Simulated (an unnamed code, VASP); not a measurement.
## Gd (Gadolinium) in two plane-wave programs

Wanted: the spread between two codes on one cell, functional and k mesh. The cell is taken from a series of VASP runs on this material, whose earlier steps may have relaxed, scaled or displaced it; both programs get it as it stands. Other levels of theory on this material are compared in a session of their own.

Calculated with the unnamed code; plane waves, with VASP 6.6.1 beside it; single point at LDA and single point at PBEsol, DFT+U.

## (1) The structure

It takes space group P6_3/mmc (No. 194, hexagonal). Conventional cell: a = 3.636 Å, b = 3.636 Å, c = 5.783 Å, α = 90.00°, β = 90.00°, γ = 120.00°. Nearest to Gd lie 12 Gd at 3.57 to 3.64 Å.

## (2) VASP: single point, LDA

With cell and atoms fixed, the geometry can't cause a difference; cores, projectors, grids and the points listed under the comparison can.

Lines of VASP's logs that name or quote its potential files are left out.

Contents of INCAR:

```
SYSTEM = Gd
PREC = Accurate
ENCUT = 420
EDIFF = 1E-07
NELM = 200
ISMEAR = 1
SIGMA = 0.15
LREAL = .FALSE.
ALGO = Normal
GGA = CA
NBANDS = 35
ISPIN = 2
MAGMOM = 8.4 8.4
LASPH = .TRUE.
LMAXMIX = 6
AMIX = 0.2
BMIX = 1E-04
AMIX_MAG = 0.8
BMIX_MAG = 1E-04
LORBIT = 11
LWAVE = .FALSE.
LCHARG = .FALSE.
KPAR = 4
```

Contents of POSCAR:

```
Gd
1.0
    3.6360000000      0.0000000000      0.0000000000
   -1.8180000000      3.1488683682      0.0000000000
    0.0000000000      0.0000000000      5.7826000000
Gd
2
Direct
    0.6666666667      0.3333333333      0.7500000000
    0.3333333333      0.6666666667      0.2500000000
```

Contents of KPOINTS:

```
Automatic mesh
0
Gamma
14 14 8
0 0 0
```

PAW data sets: Gd (PBE family, release 64).

The run is started by

```console
$ mpirun -np 4 vasp_std
```

Numbers of over 12 decimals in the logs are rounded to 6 here.

Output:

```text
[banner, memory and clock lines left out]
running    4 mpi-ranks, on    1 nodes
 distrk:  each k-point on    1 cores,    4 groups
 distr:  one band on    1 cores,    1 groups

 POSCAR found type information on POSCAR Gd
 POSCAR found :  1 types and       2 ions
|                                                                             |
|               ----> ADVICE to this user running VASP <----                  |
|                                                                             |
|     You enforced a specific xc type in the INCAR file but a different       |
|     [... a line on the potential file left out ...]
|     I HOPE YOU KNOW WHAT YOU ARE DOING!                                     |
|                                                                             |

 LDA part: xc-table for (Slater(with rela. corr.)+CA(PZ))
 , standard interpolation
 POSCAR, INCAR and KPOINTS ok, starting setup
 FFT: planning ... GRIDC
 FFT: planning ... GRID_SOFT
 FFT: planning ... GRID
 WAVECAR not read
 entering main loop
       N       E                     dE             d eps       ncg     rms          rms(c)
DAV:   1     0.234879354689E+03    0.23488E+03   -0.10647E+04 24608   0.420E+03
DAV:   2     0.326654835948E+02   -0.20221E+03   -0.17687E+03 23475   0.382E+02
DAV:   3    -0.116231327894E+02   -0.44289E+02   -0.42492E+02 26446   0.135E+02
DAV:   4    -0.190823067647E+02   -0.74592E+01   -0.73744E+01 32277   0.480E+01
DAV:   5    -0.199243622550E+02   -0.84206E+00   -0.83845E+00 32040   0.161E+01    0.500E+01
DAV:   6    -0.227225233755E+02   -0.27982E+01   -0.78968E+00 26225   0.764E+01    0.356E+01
DAV:   7    -0.231935076680E+02   -0.47098E+00   -0.13725E+00 31565   0.137E+01    0.402E+01
DAV:   8    -0.232506532099E+02   -0.57146E-01   -0.20668E-01 31608   0.363E+00    0.497E+01
DAV:   9    -0.234950073079E+02   -0.24435E+00   -0.18619E-01 26506   0.660E+00    0.377E+01
DAV:  10    -0.233885852022E+02    0.10642E+00   -0.31314E+00 21808   0.303E+01    0.174E+01
DAV:  11    -0.234579652469E+02   -0.69380E-01   -0.27684E-01 31158   0.460E+00    0.221E+01
DAV:  12    -0.233830810706E+02    0.74884E-01   -0.34809E-02 23290   0.333E+00    0.162E+01
DAV:  13    -0.232601339536E+02    0.12295E+00   -0.14111E-01 20476   0.697E+00    0.884E+00
DAV:  14    -0.232166119684E+02    0.43522E-01   -0.17240E-01 26006   0.653E+00    0.202E+00
[...]
DAV:  25    -0.232199345574E+02    0.29133E-04   -0.61500E-05 32951   0.649E-02    0.318E-01
DAV:  26    -0.232198708834E+02    0.63674E-04   -0.56995E-05 25635   0.144E-01    0.300E-01
DAV:  27    -0.232198664218E+02    0.44616E-05   -0.13367E-05 30655   0.414E-02    0.303E-01
DAV:  28    -0.232198569717E+02    0.94501E-05   -0.12372E-05 22418   0.656E-02    0.212E-01
DAV:  29    -0.232198567665E+02    0.20523E-06   -0.34961E-06 30709   0.133E-02    0.195E-01
DAV:  30    -0.232198561772E+02    0.58930E-06   -0.37601E-07 16136   0.861E-03    0.161E-01
DAV:  31    -0.232198552339E+02    0.94323E-06   -0.10649E-06 19780   0.163E-02    0.110E-01
DAV:  32    -0.232198552177E+02    0.16223E-07   -0.19672E-07 18113   0.386E-03
   1 F= -.23219855E+02 E0= -.23222245E+02  d E =0.716798E-02  mag=    14.8436
```

From OUTCAR (step 2):

```text
ion  position               nearest neighbor table
   1  0.667  0.333  0.750-
   2  0.333  0.667  0.250-

  LATTYP: Found a hexagonal cell.
 ALAT       =     3.6360000000
 C/A-ratio  =     1.5903740374

 Subroutine GETGRP returns: Found 24 space group operations
 (whereof 12 operations were pure point group operations)

The static configuration has the point symmetry D_3d.
 The point group associated with its full space group is D_6h.

 Found    120 irreducible k-points:

   k-points           NKPTS =    120   k-points in BZ     NKDIM =    120   number of bands    NBANDS=     35

   dimension x,y,z NGX =    24 NGY =   24 NGZ =   40
   dimension x,y,z NGXF=    48 NGYF=   48 NGZF=   80

   ENCUT  =  420.0 eV  30.87 Ry    5.56 a.u.   6.08  6.08  9.66*2*pi/ulx,y,z

   NELECT =      36.0000    total number of electrons

 k-points in reciprocal lattice and weights: Automatic mesh
   0.00000000  0.00000000  0.00000000       0.001
   0.07142857  0.00000000  0.00000000       0.004
   0.14285714 -0.00000000  0.00000000       0.004
   0.21428571 -0.00000000  0.00000000       0.004
   0.28571429  0.00000000  0.00000000       0.004
   0.35714286 -0.00000000  0.00000000       0.004
   0.42857143 -0.00000000  0.00000000       0.004
   0.50000000  0.00000000  0.00000000       0.002
   0.07142857  0.07142857  0.00000000       0.004
[...]
0.28571429  0.28571429  0.50000000       0.004
   0.35714286  0.28571429  0.50000000       0.004

 average (electrostatic) potential at core
       1 -42.6540       2 -42.6540

 E-fermi :   2.6431

 spin component 1
 k-point     1 :       0.0000    0.0000    0.0000
  band No.  band energies     occupation
    ...
     20      -1.7486      1.00000
     21      -1.7486      1.00000
     22      -1.7179      1.00000
     23      -1.7126      1.00000
     24       0.3217      1.00000
     25       3.9201     -0.00000
     26       4.0434     -0.00000
     27       4.0434     -0.00000
     28       4.2286     -0.00000
     29       4.6767     -0.00000
    ...

 k-point     2 :       0.0714    0.0000    0.0000
  band No.  band energies     occupation
    ...
     20      -1.7523      1.00000
     21      -1.7501      1.00000
     22      -1.7233      1.00000
     23      -1.7174      1.00000
     24       0.4434      1.00000
     25       3.7359     -0.00000
     26       3.7384     -0.00000
     27       4.1639     -0.00000
     28       4.4606     -0.00000
     29       4.5639     -0.00000
    ...

 k-point     3 :       0.1429   -0.0000    0.0000
  band No.  band energies     occupation
    ...
     20      -1.7593      1.00000
     21      -1.7585      1.00000
     22      -1.7373      1.00000
     23      -1.7259      1.00000
     24       0.7745      1.00000
     25       3.2734     -0.00000
     26       3.2974     -0.00000
     27       4.2308     -0.00000
     28       4.5188     -0.00000
     29       4.7941     -0.00000
    ...

 k-point     4 :       0.2143   -0.0000    0.0000
  band No.  band energies     occupation
    ...
     20      -1.7582      1.00000
     21      -1.7541      1.00000
     22      -1.7283      1.00000
     23      -1.2476      1.00000
     24       1.1866      1.00000
     25       2.7156      0.13947
     26       2.9038     -0.01693
     27       3.9081     -0.00000
     28       4.5038     -0.00000
     29       4.5198     -0.00000
    ...

 k-point     5 :       0.2857    0.0000    0.0000
  band No.  band energies     occupation
    ...
     21      -1.7478      1.00000
     22      -1.7273      1.00000
     23      -0.6097      1.00000
     24       1.3973      1.00000
     25       2.1963      1.00011
     26       2.7249      0.10626
     27       3.7964     -0.00000
     28       4.2139     -0.00000
     29       4.2491     -0.00000
     30       5.8389      0.00000
    ...

 k-point     6 :       0.3571   -0.0000    0.0000
  band No.  band energies     occupation
    ...
     21      -1.7451      1.00000
     22      -1.7256      1.00000
     23       0.0162      1.00000
     24       1.2913      1.00000
     25       1.7876      1.00000
     26       2.6986      0.20930
     27       3.9729     -0.00000
     28       4.0512     -0.00000
     29       4.0540     -0.00000
     30       6.6455      0.00000
    ...

  Total       -1.8186559     -1.8186559     -1.8165520      0.0000000      0.0000000     -0.0000000
  in kB      -44.0108323    -44.0108323    -43.9599180      0.0000000      0.0000000     -0.0000000
  external PRESSURE =     -43.9938609 kB  Pullay stress =       0.0000000 kB

  energy-cutoff  :      420.00
  volume of cell :       66.21
      direct lattice vectors                 reciprocal lattice vectors
     3.636000000  0.000000000  0.000000000     0.275027503  0.158787203  0.000000000
    -1.818000000  3.148868368  0.000000000     0.000000000  0.317574405  0.000000000
     0.000000000  0.000000000  5.782600000     0.000000000  0.000000000  0.172932591

 POSITION                                       TOTAL-FORCE (eV/Angst)
 -----------------------------------------------------------------------------------
      1.81800      1.04962      4.33695         0.000000      0.000000      0.000000
     -0.00000      2.09925      1.44565         0.000000     -0.000000      0.000000
 -----------------------------------------------------------------------------------
    total drift:                                0.000000     -0.000000      0.000000

  FREE ENERGIE OF THE ION-ELECTRON SYSTEM (eV)
  ---------------------------------------------------
  free  energy   TOTEN  =       -23.2198552177 eV

  energy  without entropy=      -23.2270231995  energy(sigma->0) =      -23.22224454

 total charge
# of ion       s       p       d       f       tot
--------------------------------------------------
    1        2.072   5.524   0.568   7.024  15.188
    2        2.072   5.524   0.568   7.024  15.188
--------------------------------------------------
tot          4.144  11.049   1.136  14.048  30.377

 magnetization (x)
# of ion       s       p       d       f       tot
--------------------------------------------------
    1        0.005  -0.035   0.180   6.765   6.915
    2        0.005  -0.035   0.180   6.765   6.915
--------------------------------------------------
tot          0.009  -0.071   0.361  13.530  13.830

[... 6 further parts left out ...]
```

The run ends at a pressure of -4.40 GPa.

## (3) the unnamed code: single point, LDA

The unnamed code runs on its default PAW (the set named soft_2) files.

The same cell, functional (in two slightly different forms), mesh and smearing now go to the unnamed code, which takes its cutoff from its data sets.

Contents of input.yaml:

```yaml
crystal:
  lattice:
    - [3.636, 0.0, 0.0]
    - [-1.818, 3.1488683682, 0.0]
    - [0.0, 0.0, 5.7826]
  atoms:
    - { symbol: Gd, position: [0.6666666667, 0.3333333333, 0.75], spin: 8.4 }
    - { symbol: Gd, position: [0.3333333333, 0.6666666667, 0.25], spin: 8.4 }
hamiltonian:
  xc: lda
  pseudopotentials: { kind: paw }
magnetization:
  spin_polarized: true
kpoints:
  mp_grid: { grid: [14, 14, 8] }
scf:
  occupations: { method: methfessel_paxton, width: 0.15 }
  n_extra_bands: 14
output:
  forces: true
  stress: true
  eigenvalues: true
```

The run is started by

```console
$ dft run input.yaml --threads 2 --pin off --max-ram 4608MiB --backend cpu --events-out ev --progress --plain --runs-dir out
```

Output:

```text
Warning: where an SCF of this run starts from atoms to list the orders of its open shells, Gd (sites 0, 1, from 0) starts with 6.64 μB on its 4f shell and 0.64 μB on its 5d shell, in the place of the 8.40 μB that the deck gives it: its open shells can hold no more by Hund's first rule. To start from spheres of the given moment, type scf.initial_density.shell_occupations: []
scf.n_extra_bands = 14 over 18 filled bands (N_el = 36.0): the run solves 32 bands
Engine: dft, aarch64-unknown-linux-gnu
Pseudopotentials: kind: paw
Pseudopotential: Gd, paw, valence charge 18, recommended cutoff 420 eV (normal), Gd.paw
Functional definition: SPW92
  exchange = slater_x
  correlation = pw_c
Crystal: 2 atoms, lattice volume = 66.207 Å³
Basis set: ecut = 420 eV, 1291 PW (Γ)
Bands: 32, of which v1, the nominal top of the filled ones, is band 18 counted from 1 (17 counted from 0)
Symmetry: 24 space group operations
Space group: P63/mmc (ITA 194), of the structure as read, at distance tolerance 4.0e-5 Å
Magnetic group: BNS 194.263 (UNI 1493), of the structure as read, at distance tolerance 4.0e-5 Å
k-points: 120 of 1568
Non-local potential: Gd, projectors of the file, l = 0: 3, l = 1: 2, l = 2: 2, l = 3: 3
PAW form: soft (Blöchl's): semilocal exchange-correlation on the pseudo side does not see the compensation charge
PAW frozen core: Gd, regenerated for the run's functional, and the local potential with it (the file was generated under x = pbe(κ = 0.804, μ = 0.219515), c = pbe(β = 0.066725))
PAW one-centre angular grid: Gd, 590 points (default); XC on 64 Gauss nodes
Initial density: superposition of atomic densities (chi_scale 0.1, normalization cell)
Starting moments: Σ|m| = 16.8 μB on 2 of 2 sites
Initial wavefunctions: pseudopotential atomic-orbital guess
Functional: x = slater, c = lda
iter 1 solved again at ethr=7.14e-4 eV; its pass at ethr=3.10e-3 eV (dr2=2.57e-1 eV) is discarded
SCF iter   1: F=—  HF=-18253.235643 eV  |F-HF|=—  |Δ(HF+E_count)|=         —  Δρ=2.45e-2 (↑8.91e-3 ↓2.45e-2)  dr2=2.55e-1  dr2_m=1.53e-1  M=14.552 μB ∫|m|=14.552 μB  β_m=0.30  ethr=7.14e-4  ⟨swp⟩=1.0  Hψ=36071  notcnv=0
Mixer restart at iter 1: flushing history
preconditioner: auto → Kerker (q_TF=auto, 2.465 Å⁻¹)  [metal: Δε(μ)=0.001 eV  Ē_g=11.598 eV  σ=0.150 eV  W_gap=0.00  n_scr=22 (ndim 8)  ℏωp=25.8 eV  f_vac=0.000  D(μ)=8.05/eV (n_scr^D=110)]
spin=Collinear: Kerker preconditioning applied to the charge; magnetization (m = ρ↑ − ρ↓) channel mixes plain (no charge-response kernel on spin).
SCF iter   2: F=—  HF=-18253.317641 eV  |F-HF|=—  |Δ(HF+E_count)|=   8.20e-2  Δρ=2.11e-2 (↑6.99e-3 ↓2.11e-2)  dr2=2.12e-1  dr2_m=1.06e-1  M=14.595 μB ∫|m|=14.595 μB  β_m=0.44  ethr=7.08e-4  ⟨swp⟩=1.0  Hψ=7692  notcnv=0
SCF iter   3: F=—  HF=-18253.537831 eV  |F-HF|=—  |Δ(HF+E_count)|=   2.20e-1  Δρ=8.21e-3 (↑3.81e-3 ↓8.21e-3)  dr2=3.27e-2  dr2_m=1.90e-2  M=14.786 μB ∫|m|=14.786 μB  β_m=0.61  ethr=5.90e-4  ⟨swp⟩=2.4  Hψ=15744  notcnv=0  defer=60
SCF iter   4: F=—  HF=-18253.574163 eV  |F-HF|=—  |Δ(HF+E_count)|=   3.63e-2  Δρ=2.36e-3 (↑1.11e-3 ↓2.36e-3)  dr2=3.82e-3  dr2_m=1.14e-3  M=14.947 μB ∫|m|=14.947 μB  β_m=0.67  ethr=9.07e-5  ⟨swp⟩=2.0  Hψ=14983  notcnv=0  defer=136
SCF iter   5: F=—  HF=-18253.577004 eV  |F-HF|=—  |Δ(HF+E_count)|=   2.84e-3  Δρ=6.42e-4 (↑5.91e-4 ↓6.42e-4)  dr2=3.51e-4  dr2_m=1.20e-4  M=14.987 μB ∫|m|=14.987 μB  β_m=0.84  ethr=1.06e-5  ⟨swp⟩=2.0  Hψ=13751  notcnv=0  defer=190
SCF iter   6: F=—  HF=-18253.577286 eV  |F-HF|=—  |Δ(HF+E_count)|=   2.81e-4  Δρ=1.71e-4 (↑1.71e-4 ↓1.55e-4)  dr2=1.82e-5  dr2_m=8.72e-6  M=15.014 μB ∫|m|=15.014 μB  β_m=0.92  ethr=9.75e-7  ⟨swp⟩=2.0  Hψ=12060  notcnv=0  defer=194
SCF iter   7: F=—  HF=-18253.550344 eV  |F-HF|=—  |Δ(HF+E_count)|=         —  Δρ=4.23e-3 (↑9.11e-4 ↓4.23e-3)  dr2=9.55e-3  dr2_m=3.08e-3  M=15.129 μB ∫|m|=15.129 μB  β_m=0.92  ethr=5.07e-8  ⟨swp⟩=2.0  Hψ=12032  notcnv=0  defer=194
Mixer restart at iter 7: flushing history
iteration 7: the input's own smearing fills from here on; a Gaussian of 0.15 eV has filled iterations ahead of it
SCF iter   8: F=—  HF=-18253.562274 eV  |F-HF|=—  |Δ(HF+E_count)|=   1.19e-2  S|Δr|=    0.00e0  Δρ=9.75e-3 (↑2.29e-3 ↓9.75e-3)  dr2=6.81e-2  dr2_m=1.11e-2  M=14.937 μB ∫|m|=14.937 μB  β_m=0.47  ethr=5.07e-8  ⟨swp⟩=5.0  Hψ=24989  notcnv=0  defer=194  recentre
SCF iter   9: F=—  HF=-18253.549642 eV  |F-HF|=—  |Δ(HF+E_count)|=   1.26e-2  S|Δr|=    0.00e0  Δρ=2.80e-3 (↑6.13e-4 ↓2.80e-3)  dr2=4.63e-3  dr2_m=1.25e-3  M=15.128 μB ∫|m|=15.128 μB  β_m=0.51  ethr=5.07e-8  ⟨swp⟩=4.9  Hψ=26504  notcnv=0  defer=191
SCF iter  10: F=—  HF=-18253.548858 eV  |F-HF|=—  |Δ(HF+E_count)|=   7.84e-4  S|Δr|=    0.00e0  Δρ=3.47e-4 (↑1.23e-4 ↓3.47e-4)  dr2=8.00e-5  dr2_m=2.40e-5  M=15.110 μB ∫|m|=15.110 μB  β_m=0.72  ethr=5.07e-8  ⟨swp⟩=3.4  Hψ=16812  notcnv=0  defer=191
SCF iter  11: F=—  HF=-18253.548851 eV  |F-HF|=—  |Δ(HF+E_count)|=   6.97e-6  S|Δr|=    0.00e0  Δρ=1.67e-4 (↑2.75e-5 ↓1.67e-4)  dr2=1.11e-5  dr2_m=4.56e-6  M=15.110 μB ∫|m|=15.110 μB  β_m=0.86  ethr=5.07e-8  ⟨swp⟩=2.0  Hψ=12185  notcnv=0  defer=191
SCF iter  12: F=—  HF=-18253.548853 eV  |F-HF|=—  |Δ(HF+E_count)|=   1.45e-6  S|Δr|=    0.00e0  Δρ=2.15e-5 (↑1.68e-5 ↓2.15e-5)  dr2=4.22e-7  dr2_m=1.50e-7  M=15.111 μB ∫|m|=15.111 μB  β_m=0.90  ethr=3.10e-8  ⟨swp⟩=2.0  Hψ=10296  notcnv=0  defer=191
SCF iter  13: F=—  HF=-18253.548853 eV  |F-HF|=—  |Δ(HF+E_count)|=   3.52e-7  S|Δr|=    0.00e0  Δρ=2.64e-5 (↑9.24e-6 ↓2.64e-5)  dr2=4.28e-7  dr2_m=1.34e-7  M=15.112 μB ∫|m|=15.112 μB  β_m=0.90  ethr=1.17e-9  ⟨swp⟩=2.5  Hψ=11677  notcnv=0  defer=191
iter 14 met the thresholds in force, and the SCF goes on: an eigenvalue changes by 0.90 meV, over its tolerance of 0.50 meV (output.eigenvalues, Limitations)
SCF iter  14: F=-18253.548853 eV  HF=-18253.548853 eV  |F-HF|=3.53e-8  |Δ(HF+E_count)|=   1.22e-9  S|Δr|=    0.00e0  Δρ=9.24e-6 (↑3.33e-6 ↓9.24e-6)  dr2=4.99e-8  dr2_m=1.67e-8  M=15.112 μB ∫|m|=15.112 μB  β_m=0.95  ethr=2.78e-10  ⟨swp⟩=6.3  Hψ=28649  notcnv=0
SCF iter  15: F=-18253.548853 eV  HF=-18253.548853 eV  |F-HF|=3.64e-12  |Δ(HF+E_count)|=  6.91e-11  S|Δr|=    0.00e0  Δρ=4.99e-7 (↑3.85e-7 ↓4.99e-7)  dr2=1.79e-10  dr2_m=8.49e-11  M=15.112 μB ∫|m|=15.112 μB  ethr=1.39e-10  ⟨swp⟩=2.2  Hψ=22561  notcnv=0
SCF 1 converged in 15 iterations: F = -18253.548853 eV  dr2 = 1.79e-10
  greatest PAW one-centre occupation: 0.998 electrons in one spin orbital (limit 2), on the Gd atom at site 1 (counted from 0), in its partial waves of l = 0
the search or the solves at the SCF's close seem to have found levels that the self-consistency loop had missed (the run counts 1). By its estimate they hold under 1e-12 electrons; where the run keeps them, the occupations were computed again with them
this state was not tested for a lower state beside it, because cold or Methfessel-Paxton smearing, or corrected tetrahedra, fill the levels in a way that the test cannot read (fill_not_monotonic; see scf.lower_state_search)
SCF converged after 15 iterations
an eigenvalue changed by more than its tolerance at an iteration that met the thresholds in force, so the SCF went on 1 time: the last check found none over its tolerance
Magnetization: 15.1125 μB (25.5562 up, 10.4438 down)
Absolute magnetization: 15.1125 μB (∫|ρ↑−ρ↓|, with the PAW one-centre terms)
Spin contamination: 0.0130 ħ² per cell (⟨S²⟩ above its minimum at these occupations)
Per-site moments (μB) at R_I (Å): [(7.299706, 1.473869), (7.299706, 1.473869)]
Free energy (F): -18253.548853 eV
Harris-Foulkes:  -18253.548853 eV  (|F-HF|=3.64e-12)
Internal energy: -18253.556444 eV  (E = F + TS)
E sigma→0 (E₀):  -18253.550751 eV
Entropy (-TS):   0.007591 eV (3.795 meV/atom)
Fermi energy:    11.906897 eV
--- Per-component energies (eV) ---
  E_band       = -72.598724
  E_kinetic    = 803.767380
  E_local      = -4261.478967  (includes V_loc(G=0)·N_el)
  E_nonlocal   = 596.008149
  E_hartree    = 1755.982183
  E_xc         = -460.375359
  E_vxc        = -502.067799  (∫ρ·V_xc dr)
  E_paw        = -12493.888605  (= ΣΔE_a)
  E_vpaw       = -220.792711  (= ΣTr[D̂ρ^β])
  E_aug_tail   = 0.000000  (compensation charges beyond the density's cutoff)
  E_ewald      = -4196.129290
  E_core_change = 2.558066  (= ΣΔE_core)
  E_smearing   = 0.007591  (= −TS)
  E_closure    = -0.000000  (closes the sum)
  Σ components = -18253.548853   (vs F -18253.548853, Δ=0.00e0)
--- Forces (eV/Å), atoms counted from 1 ---
  atom   1  Gd     0.00000000     0.00000000     0.00000000
  atom   2  Gd    -0.00000000    -0.00000000     0.00000000
  max |Σ_I F_I| component: 0.00e0 eV/Å
--- Stress (GPa, compression-positive) ---
       -3.923304       0.000000       0.000000
        0.000000      -3.923304       0.000000
        0.000000       0.000000      -3.878265
  P = ⅓ Tr σ = -3.9083 GPa (-39.083 kbar)
--- Band table (eV; the first three rows and the last of 240) ---
  k-point 0 ↑: bands = [... 14 lower, 7.3307, 7.3307, 7.3540, 7.3540, 7.3623, 7.3930, 7.3930, 7.4231, ... 10 higher]
  k-point 1 ↑: bands = [... 14 lower, 7.3449, 7.3449, 7.3498, 7.3498, 7.3608, 7.3996, 7.3996, 7.4233, ... 10 higher]
  k-point 2 ↑: bands = [... 14 lower, 7.3287, 7.3558, 7.3704, 7.3704, 7.3753, 7.4083, 7.4083, 7.4239, ... 10 higher]
  k-point 119 ↓: bands = [... 14 lower, 12.2605, 12.2605, 12.2759, 12.2759, 12.3618, 12.3618, 12.4430, 12.4430, ... 10 higher]
```

The job ended after 32 s (2 threads of Arm Neoverse V1, shared host; peak memory 0.62 GiB).

The run ends at a pressure of -3.91 GPa.

[end of part 1 of 2]

[Lines on the potential files, build, host, timing and source positions are cut from VASP's logs without a mark.]

[Logs are printed without paths, hosts, clocks, repeated set-up lines and the standing remarks that a program may print on its own settings, such as how far it seeks lower states.]

[Hosts, paths, dates, database ids (printed as entryN), source tags and the programs' standing remarks are cut or masked in the printed files.]
